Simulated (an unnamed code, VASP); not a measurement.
# LiAl3 (Pm-3m): VASP beside the unnamed code

Aim: how closely do two programs agree when they are given the same cell, functional and k mesh? The cell is taken from a series of runs on this material, whose earlier steps may have relaxed, scaled, displaced or heated it; both programs get it as it stands.

Main program and level: unnamed code; plane waves, with VASP 6.6.1 beside it; PBEsol.

## 1. Set-up

Symmetry: Pm-3m, No. 221, cubic system. Conventional cell: a = 3.996 Å, b = 3.996 Å, c = 3.996 Å, α = 90.00°, β = 90.00°, γ = 90.00°. Li has 12 Al at 2.83 Å nearest. Al has 8 Al at 2.83 Å and 4 Li at 2.83 Å nearest. Farther neighbours are not listed.

Coordinates:

```cif
data_structure
_symmetry_space_group_name_H-M 'P 1'
_symmetry_Int_Tables_number 1
_cell_length_a 3.9958
_cell_length_b 3.9958
_cell_length_c 3.9958
_cell_angle_alpha 90.000
_cell_angle_beta 90.000
_cell_angle_gamma 90.000
_cell_volume 63.80
loop_
_atom_site_label
_atom_site_type_symbol
_atom_site_fract_x
_atom_site_fract_y
_atom_site_fract_z
_atom_site_occupancy
Li1 Li 0.00000 0.00000 0.00000 1
Al2 Al 0.50000 0.50000 0.00000 1
Al3 Al 0.50000 0.00000 0.50000 1
Al4 Al 0.00000 0.50000 0.50000 1
```

## 2. VASP: relaxation of cell and atoms, PBEsol

The relaxed volume is the usual yardstick between codes: in a stiff, nearly cubic crystal its relative difference is about their pressure difference at one cell divided by the bulk modulus.

Lines of VASP's logs that name or quote its potential files are left out.

The input, INCAR:

```
SYSTEM = LiAl3
PREC     = Accurate       ! precision mode
ENCUT    = 600            ! plane-wave cutoff, eV
EDIFF    = 1E-7           ! SCF threshold, eV
ISMEAR   = -1             ! smearing method
SIGMA    = 0.05           ! smearing width, eV
LREAL    = .FALSE.        ! projectors in reciprocal space
LASPH    = .TRUE.         ! aspherical terms in the spheres
NELM     = 80             ! most SCF steps
ALGO     = Normal         ! electronic algorithm
ISIF     = 3              ! what is computed and relaxed
LWAVE    = .FALSE.        ! write WAVECAR
LCHARG   = .FALSE.        ! write CHGCAR
GGA      = PS             ! functional
IBRION   = 2              ! ionic algorithm
NSW      = 80             ! ionic steps
EDIFFG   = -0.01          ! ionic threshold
```

The input, POSCAR:

```
LiAl3
1.0
    3.9958370000      0.0000000000      0.0000000000
    0.0000000000      3.9958370000      0.0000000000
    0.0000000000      0.0000000000      3.9958370000
Li Al
1 3
Direct
    0.0000000000      0.0000000000      0.0000000000
    0.5000000000      0.5000000000      0.0000000000
    0.5000000000      0.0000000000      0.5000000000
    0.0000000000      0.5000000000      0.5000000000
```

The input, KPOINTS:

```
Automatic mesh
0
G
  10 10 10
  0 0 0
```

The projector-augmented-wave data sets are Li_sv and Al (PBE family, release 64).

Run with:

```
> mpirun -np 1 vasp_std > vasp.out
```

Numbers of over 12 decimals in the logs are rounded to 6 here.

Output:

```text
[banner, memory and clock lines left out]
POSCAR found type information on POSCAR LiAl
 POSCAR found :  2 types and       4 ions
|                                                                             |
|                                                                             |
|     You enforced a specific xc type in the INCAR file but a different       |
|     [... a line on the potential file left out ...]
|     I HOPE YOU KNOW WHAT YOU ARE DOING!                                     |
|                                                                             |

 LDA part: xc-table for (Slater+PW92), standard interpolation
 POSCAR, INCAR and KPOINTS ok, starting setup
 FFT: planning ... GRIDC
 FFT: planning ... GRID_SOFT
 FFT: planning ... GRID
 WAVECAR not read
 entering main loop
N       E                     dE             d eps       ncg     rms          rms(c)
DAV:   1     0.131965112195E+02    0.13197E+02   -0.45600E+03  1120   0.113E+03
DAV:   2    -0.134953529904E+02   -0.26692E+02   -0.25428E+02  1460   0.139E+02
DAV:   3    -0.146333837336E+02   -0.11380E+01   -0.11040E+01  1560   0.229E+01
DAV:   4    -0.146816773709E+02   -0.48294E-01   -0.48127E-01  1538   0.483E+00
DAV:   5    -0.146832885413E+02   -0.16112E-02   -0.16106E-02  1492   0.790E-01    0.245E+00
DAV:   6    -0.146280752656E+02    0.55213E-01   -0.13502E-02  1324   0.702E-01    0.140E+00
DAV:   7    -0.145931925518E+02    0.34883E-01   -0.27642E-02  1266   0.102E+00    0.256E-01
DAV:   8    -0.145929877872E+02    0.20476E-03   -0.10129E-03  1610   0.261E-01    0.367E-02
DAV:   9    -0.145929758050E+02    0.11982E-04   -0.53622E-05  1368   0.540E-02    0.244E-02
DAV:  10    -0.145929744454E+02    0.13595E-05   -0.55557E-06  1568   0.151E-02    0.326E-03
DAV:  11    -0.145929741823E+02    0.26309E-06   -0.60327E-07  1260   0.662E-03    0.258E-03
DAV:  12    -0.145929739520E+02    0.23036E-06   -0.96828E-09   714   0.108E-03    0.627E-04
DAV:  13    -0.145929739098E+02    0.42185E-07   -0.29073E-09   688   0.511E-04
   1 F= -.14592974E+02 E0= -.14585705E+02  d E =-.145930E+02
       N       E                     dE             d eps       ncg     rms          rms(c)
DAV:   1    -0.145933383548E+02   -0.36440E-03   -0.44089E-03  1470   0.569E-01    0.907E-02
DAV:   2    -0.145933022478E+02    0.36107E-04   -0.25088E-04  1366   0.121E-01    0.554E-02
DAV:   3    -0.145932666667E+02    0.35581E-04   -0.43395E-05  1824   0.441E-02    0.821E-03
DAV:   4    -0.145932664332E+02    0.23342E-06   -0.35041E-06  1338   0.149E-02    0.481E-03
DAV:   5    -0.145932661927E+02    0.24055E-06   -0.20848E-07  1014   0.351E-03    0.787E-04
DAV:   6    -0.145932661683E+02    0.24347E-07   -0.38895E-08   618   0.171E-03
   2 F= -.14593266E+02 E0= -.14586007E+02  d E =-.292259E-03
[... lines that VASP prints between these steps are left out, but for these:]
 reached required accuracy - stopping structural energy minimisation
```

Hardware: 1 MPI rank of an x86-64 processor (model not recorded), shared host.

Parts of OUTCAR (step 2):

```text
 ion  position               nearest neighbor table
   1  0.000  0.000  0.000-   2 2.83   3 2.83   4 2.83   3 2.83   4 2.83   2 2.83   4 2.83   4 2.83
                             2 2.83   3 2.83   3 2.83   2 2.83
   2  0.500  0.500  0.000-   1 2.83   3 2.83   4 2.83   3 2.83   4 2.83   1 2.83   3 2.83   3 2.83
                             1 2.83   4 2.83   4 2.83   1 2.83
   3  0.500  0.000  0.500-   1 2.83   2 2.83   4 2.83   1 2.83   2 2.83   2 2.83   4 2.83   2 2.83
                             1 2.83   4 2.83   1 2.83   4 2.83
   4  0.000  0.500  0.500-   1 2.83   2 2.83   3 2.83   1 2.83   2 2.83   1 2.83   3 2.83   1 2.83
                             2 2.83   3 2.83   2 2.83   3 2.83

----------------------------------------------------------------------------------------

  volume of cell :      63.8004

  direct lattice vectors                    reciprocal lattice vectors
     3.995837000  0.000000000  0.000000000     0.250260459  0.000000000  0.000000000
     0.000000000  3.995837000  0.000000000     0.000000000  0.250260459  0.000000000
     0.000000000  0.000000000  3.995837000     0.000000000  0.000000000  0.250260459

 Following reciprocal coordinates:
            Coordinates               Weight
  0.000000  0.000000  0.000000      1.000000
  0.100000  0.000000  0.000000      6.000000
  0.200000  0.000000  0.000000      6.000000
  0.300000  0.000000  0.000000      6.000000
  0.400000  0.000000  0.000000      6.000000
  0.500000  0.000000  0.000000      3.000000
  0.100000  0.100000  0.000000     12.000000
  0.200000  0.100000  0.000000     24.000000
  0.300000  0.100000  0.000000     24.000000
  0.400000  0.100000  0.000000     24.000000
  0.500000  0.100000  0.000000     12.000000
  0.200000  0.200000  0.000000     12.000000
  0.300000  0.200000  0.000000     24.000000
  0.400000  0.200000  0.000000     24.000000
[...]
1     -38.9741      2.00000
      2      -3.3636      2.00000
      3       3.4196      2.00000
      4       3.7667      2.00000
      5       4.6562      2.00000
      6       6.2998      1.93168
      7       7.1577      0.00000
      8       8.3356      0.00000
      9      10.4726      0.00000
     10      11.4045      0.00000

 k-point     8 :       0.2000    0.1000    0.0000
  band No.  band energies     occupation
      1     -38.9741      2.00000
      2      -3.1142      2.00000
      3       2.2218      2.00000
      4       3.8783      2.00000
      5       4.9064      2.00000
      6       6.5851      0.17212
      7       7.8068      0.00000
      8       9.1050      0.00000
      9       9.6326      0.00000
     10      10.1157      0.00000

 k-point     9 :       0.3000    0.1000    0.0000
  band No.  band energies     occupation
      1     -38.9739      2.00000
      2      -2.7110      2.00000
      3       1.0123      2.00000
      4       4.2737      2.00000
      5       5.3185      2.00000
      6       6.8644      0.00071
      7       7.9118      0.00000
      8       8.2601      0.00000
      9       8.8555      0.00000
     10      10.6478      0.00000

 k-point    10 :       0.4000    0.1000    0.0000
  band No.  band energies     occupation
      1     -38.9738      2.00000
      2      -2.2007      2.00000
      3       0.0080      2.00000
      4       4.7993      2.00000
      5       5.8698      1.99999
      6       6.5959      0.14086
      7       7.7396      0.00000
      8       7.7921      0.00000
      9       8.4057      0.00000
     10       9.7009      0.00000

 [... further k-points ...]

------------------------ aborting loop because EDIFF is reached ----------------------------------------

  FORCE on cell =-STRESS in cart. coord.  units (eV):
  Direction    XX          YY          ZZ          XY          YZ          ZX
  --------------------------------------------------------------------------------------
  augment    14.37829    14.37829    14.37829    -0.00000     0.00000     0.00000
  -------------------------------------------------------------------------------------
  Total        0.0023246      0.0023246      0.0023246      0.0000000      0.0000000      0.0000000
  in kB        0.0581090      0.0581090      0.0581090      0.0000000      0.0000000      0.0000000
  external PRESSURE =       0.0581090 kB  Pullay stress =       0.0000000 kB

 VOLUME and BASIS-vectors are now :
 -----------------------------------------------------------------------------
  energy-cutoff  :      600.00
  volume of cell :       64.09
      direct lattice vectors                 reciprocal lattice vectors
     4.001940719  0.000000000  0.000000000     0.249878764 -0.000000000  0.000000000
     0.000000000  4.001940719  0.000000000    -0.000000000  0.249878764  0.000000000
    -0.000000000 -0.000000000  4.001940719    -0.000000000 -0.000000000  0.249878764

 POSITION                                       TOTAL-FORCE (eV/Angst)
 -----------------------------------------------------------------------------------
      0.00000      0.00000      0.00000         0.000000      0.000000      0.000000
      2.00097      2.00097      0.00000        -0.000000     -0.000000      0.000000
      2.00097     -0.00000      2.00097         0.000000      0.000000      0.000000
     -0.00000      2.00097      2.00097         0.000000     -0.000000      0.000000
 -----------------------------------------------------------------------------------
    total drift:                                0.000000      0.000000     -0.000000

  FREE ENERGIE OF THE ION-ELECTRON SYSTEM (eV)
  ---------------------------------------------------
  free  energy   TOTEN  =       -14.5932661683 eV

  energy  without entropy=      -14.5787469355  energy(sigma->0) =      -14.58600655

 reached required accuracy - stopping structural energy minimisation

[... 14 further parts left out ...]
```

CONTCAR:

```
LiAl3
   1.00000000000000
     4.0019407192612011    0.0000000000000000    0.0000000000000000
     0.0000000000000000    4.0019407192612011    0.0000000000000000
    -0.0000000000000000   -0.0000000000000000    4.0019407192612011
  Li              Al
     1     3
Direct
     0.0000000000000000    0.0000000000000000    0.0000000000000000
     0.5000000000000000    0.5000000000000000    0.0000000000000000
     0.5000000000000000    0.0000000000000000    0.5000000000000000
     0.0000000000000000    0.5000000000000000    0.5000000000000000
```

## 3. The unnamed code: relaxation of cell and atoms, PBEsol

The unnamed code runs on its default PAW (the set named soft_2) files.

The same cell, functional, mesh and smearing now go to the unnamed code.

The input, input.yaml:

```yaml
crystal:
  lattice:
    - [3.995837, 0.0, 0.0]
    - [0.0, 3.995837, 0.0]
    - [0.0, 0.0, 3.995837]
  atoms:
    - { symbol: Li, position: [0.0, 0.0, 0.0] }
    - { symbol: Al, position: [0.5, 0.5, 0.0] }
    - { symbol: Al, position: [0.5, 0.0, 0.5] }
    - { symbol: Al, position: [0.0, 0.5, 0.5] }
basis:
  ecutwfc: 420
  xc_grid: 2
hamiltonian:
  xc: pbesol
kpoints:
  mp_grid: { grid: [10, 10, 10] }
scf:
  occupations: { method: fermi_dirac, width: 0.05 }
  max_iter: 150
output:
  forces: true
  stress: true
relax:
  f_tol: 0.01
  max_steps: 60
  cell: {}
checkpoint:
  write: "../pbesol.run"
  compress: false
  write_wavefunctions: false
  write_every: 100000
```

Run with:

```
> dft run input.yaml --threads 1 --pin off --max-ram 2355MiB --backend cpu --events-out ev --progress --plain --runs-dir out
```

Output:

```text
Engine: dft, x86_64-unknown-linux-gnu
Pseudopotentials: kind: paw
Pseudopotential: Li, paw, valence charge 3, recommended cutoff 420 eV (normal), Li.paw
Pseudopotential: Al, paw, valence charge 3, recommended cutoff 420 eV (normal), Al.paw
Functional definition: PBEsol
  exchange = pbesol_x
  correlation = pbesol_c
Crystal: 4 atoms, lattice volume = 63.800 Å³
Basis set: ecut = 420 eV, 1237 PW (Γ), exchange–correlation on 54×54×54 points (8 copies of the dense FFT grid, shifted against one another)
Bands: 10, of which v1, the nominal top of the filled ones, is band 6 counted from 1 (5 counted from 0)
Symmetry: 48 space group operations
Space group: Pm-3m (ITA 221), of the structure as read, at distance tolerance 4.0e-5 Å
k-points: 56 of 1000
Non-local potential: Li, projectors of the file, l = 0: 3, l = 1: 2, l = 2: 1
Non-local potential: Al, projectors of the file, l = 0: 2, l = 1: 2, l = 2: 1
PAW form: soft (Blöchl's): semilocal exchange-correlation on the pseudo side does not see the compensation charge
PAW frozen core: Al, regenerated for the run's functional, and the local potential with it (the file was generated under x = pbe(κ = 0.804, μ = 0.219515), c = pbe(β = 0.066725))
PAW one-centre angular grid: Li, 110 points (default); XC on 64 Gauss nodes
PAW one-centre angular grid: Al, 110 points (default); XC on 64 Gauss nodes
Initial density: superposition of atomic densities (neutral atoms: chi_scale 0, normalization atom), corrected by the library's trained network
Initial wavefunctions: pseudopotential atomic-orbital guess
Functional: x = pbesol(κ = 0.804, μ = 0.123457), c = pbesol(β = 0.046)
SCF iter   1: F=—  HF=-1776.994112 eV  |F-HF|=—  |Δ(HF+E_count)|=         —  Δρ=1.34e-3  dr2=9.60e-4  ethr=1.77e-3  ⟨swp⟩=6.2  Hψ=4383  notcnv=0
preconditioner: auto → none  [metal: Δε(μ)=0.072 eV  Ē_g=6.721 eV  σ=0.050 eV  W_gap=0.33  n_scr=6 (ndim 8)  ℏωp=14.7 eV  f_vac=0.000  D(μ)=1.77/eV (n_scr^D=18)  sad-step TF]
SCF iter   2: F=—  HF=-1776.993594 eV  |F-HF|=—  |Δ(HF+E_count)|=   5.19e-4  Δρ=7.97e-4  dr2=3.96e-4  ethr=8.00e-6  ⟨swp⟩=2.0  Hψ=1091  notcnv=0
SCF iter   3: F=—  HF=-1776.993487 eV  |F-HF|=—  |Δ(HF+E_count)|=   1.07e-4  Δρ=8.56e-5  dr2=6.98e-6  ethr=3.30e-6  ⟨swp⟩=2.9  Hψ=879  notcnv=0
SCF iter   4: F=—  HF=-1776.993545 eV  |F-HF|=—  |Δ(HF+E_count)|=   5.81e-5  Δρ=2.69e-5  dr2=1.31e-6  ethr=5.82e-8  ⟨swp⟩=2.0  Hψ=825  notcnv=0
iter 5 did not close the SCF: its close was put off for the readings that it lacked (scf_convergence_deferred on its scf_iter line)
SCF iter   5: F=-1776.993544 eV  HF=-1776.993544 eV  |F-HF|=1.26e-9  |Δ(HF+E_count)|=   4.62e-7  Δρ=2.47e-6  dr2=2.64e-9  ethr=1.09e-8  ⟨swp⟩=2.1  Hψ=812  notcnv=0
SCF iter   6: F=-1776.993544 eV  HF=-1776.993544 eV  |F-HF|=6.07e-11  |Δ(HF+E_count)|=   2.08e-9  Δρ=4.29e-7  dr2=7.06e-11  ethr=2.20e-11  ⟨swp⟩=1.1  Hψ=1647  notcnv=0
SCF 1 converged in 6 iterations: F = -1776.993544 eV  dr2 = 7.06e-11
  greatest PAW one-centre occupation: 1.000 electrons in one spin orbital (limit 2), on the Li atom at site 0 (counted from 0), in its partial waves of l = 0
relax step   1: F+E_penalty+E_count = -1776.99354448 eV  Δ(F+E_penalty+E_count) = +0.000e0 eV  max|allowed force component| = 6.861e-31 eV/Å  Δτ_max = 0.0000 Å  P = +0.273 GPa  Ω = 63.800 Å³  (6 SCF iters, dr2 threshold 1.00e-7 eV, accepted)
[...]
relax step   2: F+E_penalty+E_count = -1776.99363752 eV  Δ(F+E_penalty+E_count) = -9.304e-5 eV  max|allowed force component| = 4.129e-31 eV/Å  Δτ_max = 0.0000 Å  P = -0.082 GPa  Ω = 64.132 Å³  energy of the carried Pulay correction = -1.033e-4 eV  (3 SCF iters, dr2 threshold 1.86e-7 eV, accepted)
[...]
relax step   3: F+E_penalty+E_count = -1776.99368105 eV  Δ(F+E_penalty+E_count) = -4.353e-5 eV  max|allowed force component| = 5.033e-32 eV/Å  Δτ_max = 0.0000 Å  P = -0.001 GPa  Ω = 64.055 Å³  energy of the carried Pulay correction = -7.945e-5 eV  (3 SCF iters, dr2 threshold 1.67e-8 eV, accepted)
[...]
relax step   4: F+E_penalty+E_count = -1776.99377019 eV  Δ(F+E_penalty+E_count) = -8.914e-5 eV  max|allowed force component| = 2.157e-31 eV/Å  Δτ_max = 0.0000 Å  P = +0.002 GPa  Ω = 64.055 Å³  stress off target by 2.21e-3 GPa  SCF on the basis re-selected at this cell (its energy is not comparable with the rows above)  (4 SCF iters)
basis re-selected at this cell: Δ(F+E_penalty+E_count) = -8.914e-5 eV, ΔP = +0.003 GPa vs the last step (what re-selecting the basis moved, of the pressure what is left beyond the Pulay correction that the steps carried, after the strain that the cell walked since its last selection, with what the two solves' SCF thresholds leave and, on support functions, any second-order correction that the steps lacked; it is no m [...]
SCF converged after 4 iterations
Free energy (F): -1776.993770 eV
Harris-Foulkes:  -1776.993770 eV  (|F-HF|=1.18e-11)
Internal energy: -1776.979291 eV  (E = F + TS)
E sigma→0 (E₀):  -1776.986531 eV
Entropy (-TS):   -0.014479 eV (-3.620 meV/atom)
Fermi energy:    6.544957 eV
--- Per-component energies (eV) ---
  E_band       = -52.969882
  E_kinetic    = 89.563543
  E_local      = -94.188848  (includes V_loc(G=0)·N_el)
  E_nonlocal   = -1.360794
  E_hartree    = 38.081752
  E_xc         = -128.161487
  E_vxc        = -100.398816  (∫ρ·V_xc dr)
  E_paw        = -1383.964591  (= ΣΔE_a)
  E_vpaw       = -22.748460  (= ΣTr[D̂ρ^β])
  E_aug_tail   = 0.000004  (compensation charges beyond the density's cutoff)
  E_ewald      = -297.006287
  E_core_change = 0.057417  (= ΣΔE_core)
  E_smearing   = -0.014479  (= −TS)
  E_closure    = 0.000000  (closes the sum)
  Σ components = -1776.993770   (vs F -1776.993770, Δ=0.00e0)
--- Forces (eV/Å), atoms counted from 1 ---
  atom   1  Li     0.00000000     0.00000000    -0.00000000
  atom   2  Al    -0.00000000    -0.00000000    -0.00000000
  atom   3  Al     0.00000000     0.00000000     0.00000000
  atom   4  Al     0.00000000     0.00000000     0.00000000
  max |Σ_I F_I| component: 7.40e-32 eV/Å
--- Stress (GPa, compression-positive) ---
        0.002213      -0.000000      -0.000000
       -0.000000       0.002213       0.000000
        0.000000       0.000000       0.002213
  P = ⅓ Tr σ = 0.0022 GPa (0.022 kbar)
--- Relaxed structure (3 steps of the walk, 3 accepted, 1 SCFs on fresh bases) ---
  F+E_penalty+E_count = -1776.99377019 eV   max|allowed force component| = 2.157e-31 eV/Å   (the final SCF, on the basis selected at the relaxed cell)
  cell:  # Å, volume = 64.0553 Å³
    - [4.001151, 0, 0]
    - [0, 4.001151, 0.0]
    - [0, 0.0, 4.001151]
  atoms:
    - { symbol: Li, position: [0, 0, 0] }
    - { symbol: Al, position: [0.5, 0.5, 0] }
    - { symbol: Al, position: [0.5, 0, 0.5] }
    - { symbol: Al, position: [0, 0.5, 0.5] }
```

Run time: 6.5 s. Hardware: 1 thread of Intel Xeon 6975P-C (Granite Rapids), shared host.

The column dr2 measures how far the density is from self-consistency, as an energy; F and HF (Harris–Foulkes) agree once it is small.

## 4. Side by side

Known differences besides the potentials themselves: the cutoff is 420 eV in the unnamed code and 600 eV in VASP; the unnamed code makes its cores anew for this functional, VASP keeps those of its PBE data sets; the unnamed code adds a Pulay correction to the stress that steers its cell, VASP none. Total energies have different zeros and are not compared.

Compared:

```tsv
quantity	unnamed code	VASP	difference
volume (Å³)	64.06	64.09	-0.06 %
edge a after relaxation, in the typed setting (Å)	4.001	4.002	-0.02 %
```

## 5. Summary of results

| Property | Result |
| --- | --- |
| difference in volume (relaxation of cell and atoms, PBEsol) | -0.059 % |

What this shows: The difference in volume is -0.059 % (relaxation of cell and atoms, PBEsol), within the 1.2 % picked in this series as the mark of a large difference, as far as the stopping tolerances let one tell. How closely two codes agree says nothing of how well the functional describes the real material.

[Lines on the potential files, build, host, timing and source positions are cut from VASP's logs without a mark.]

[Logs are printed without paths, hosts, clocks, repeated set-up lines and the standing remarks that a program may print on its own settings, such as how far it seeks lower states.]

[Hosts, paths, dates, database ids (printed as entryN), source tags and the programs' standing remarks are cut or masked in the printed files.]

[VASP runs that did not converge can be left out without a line of their own.]
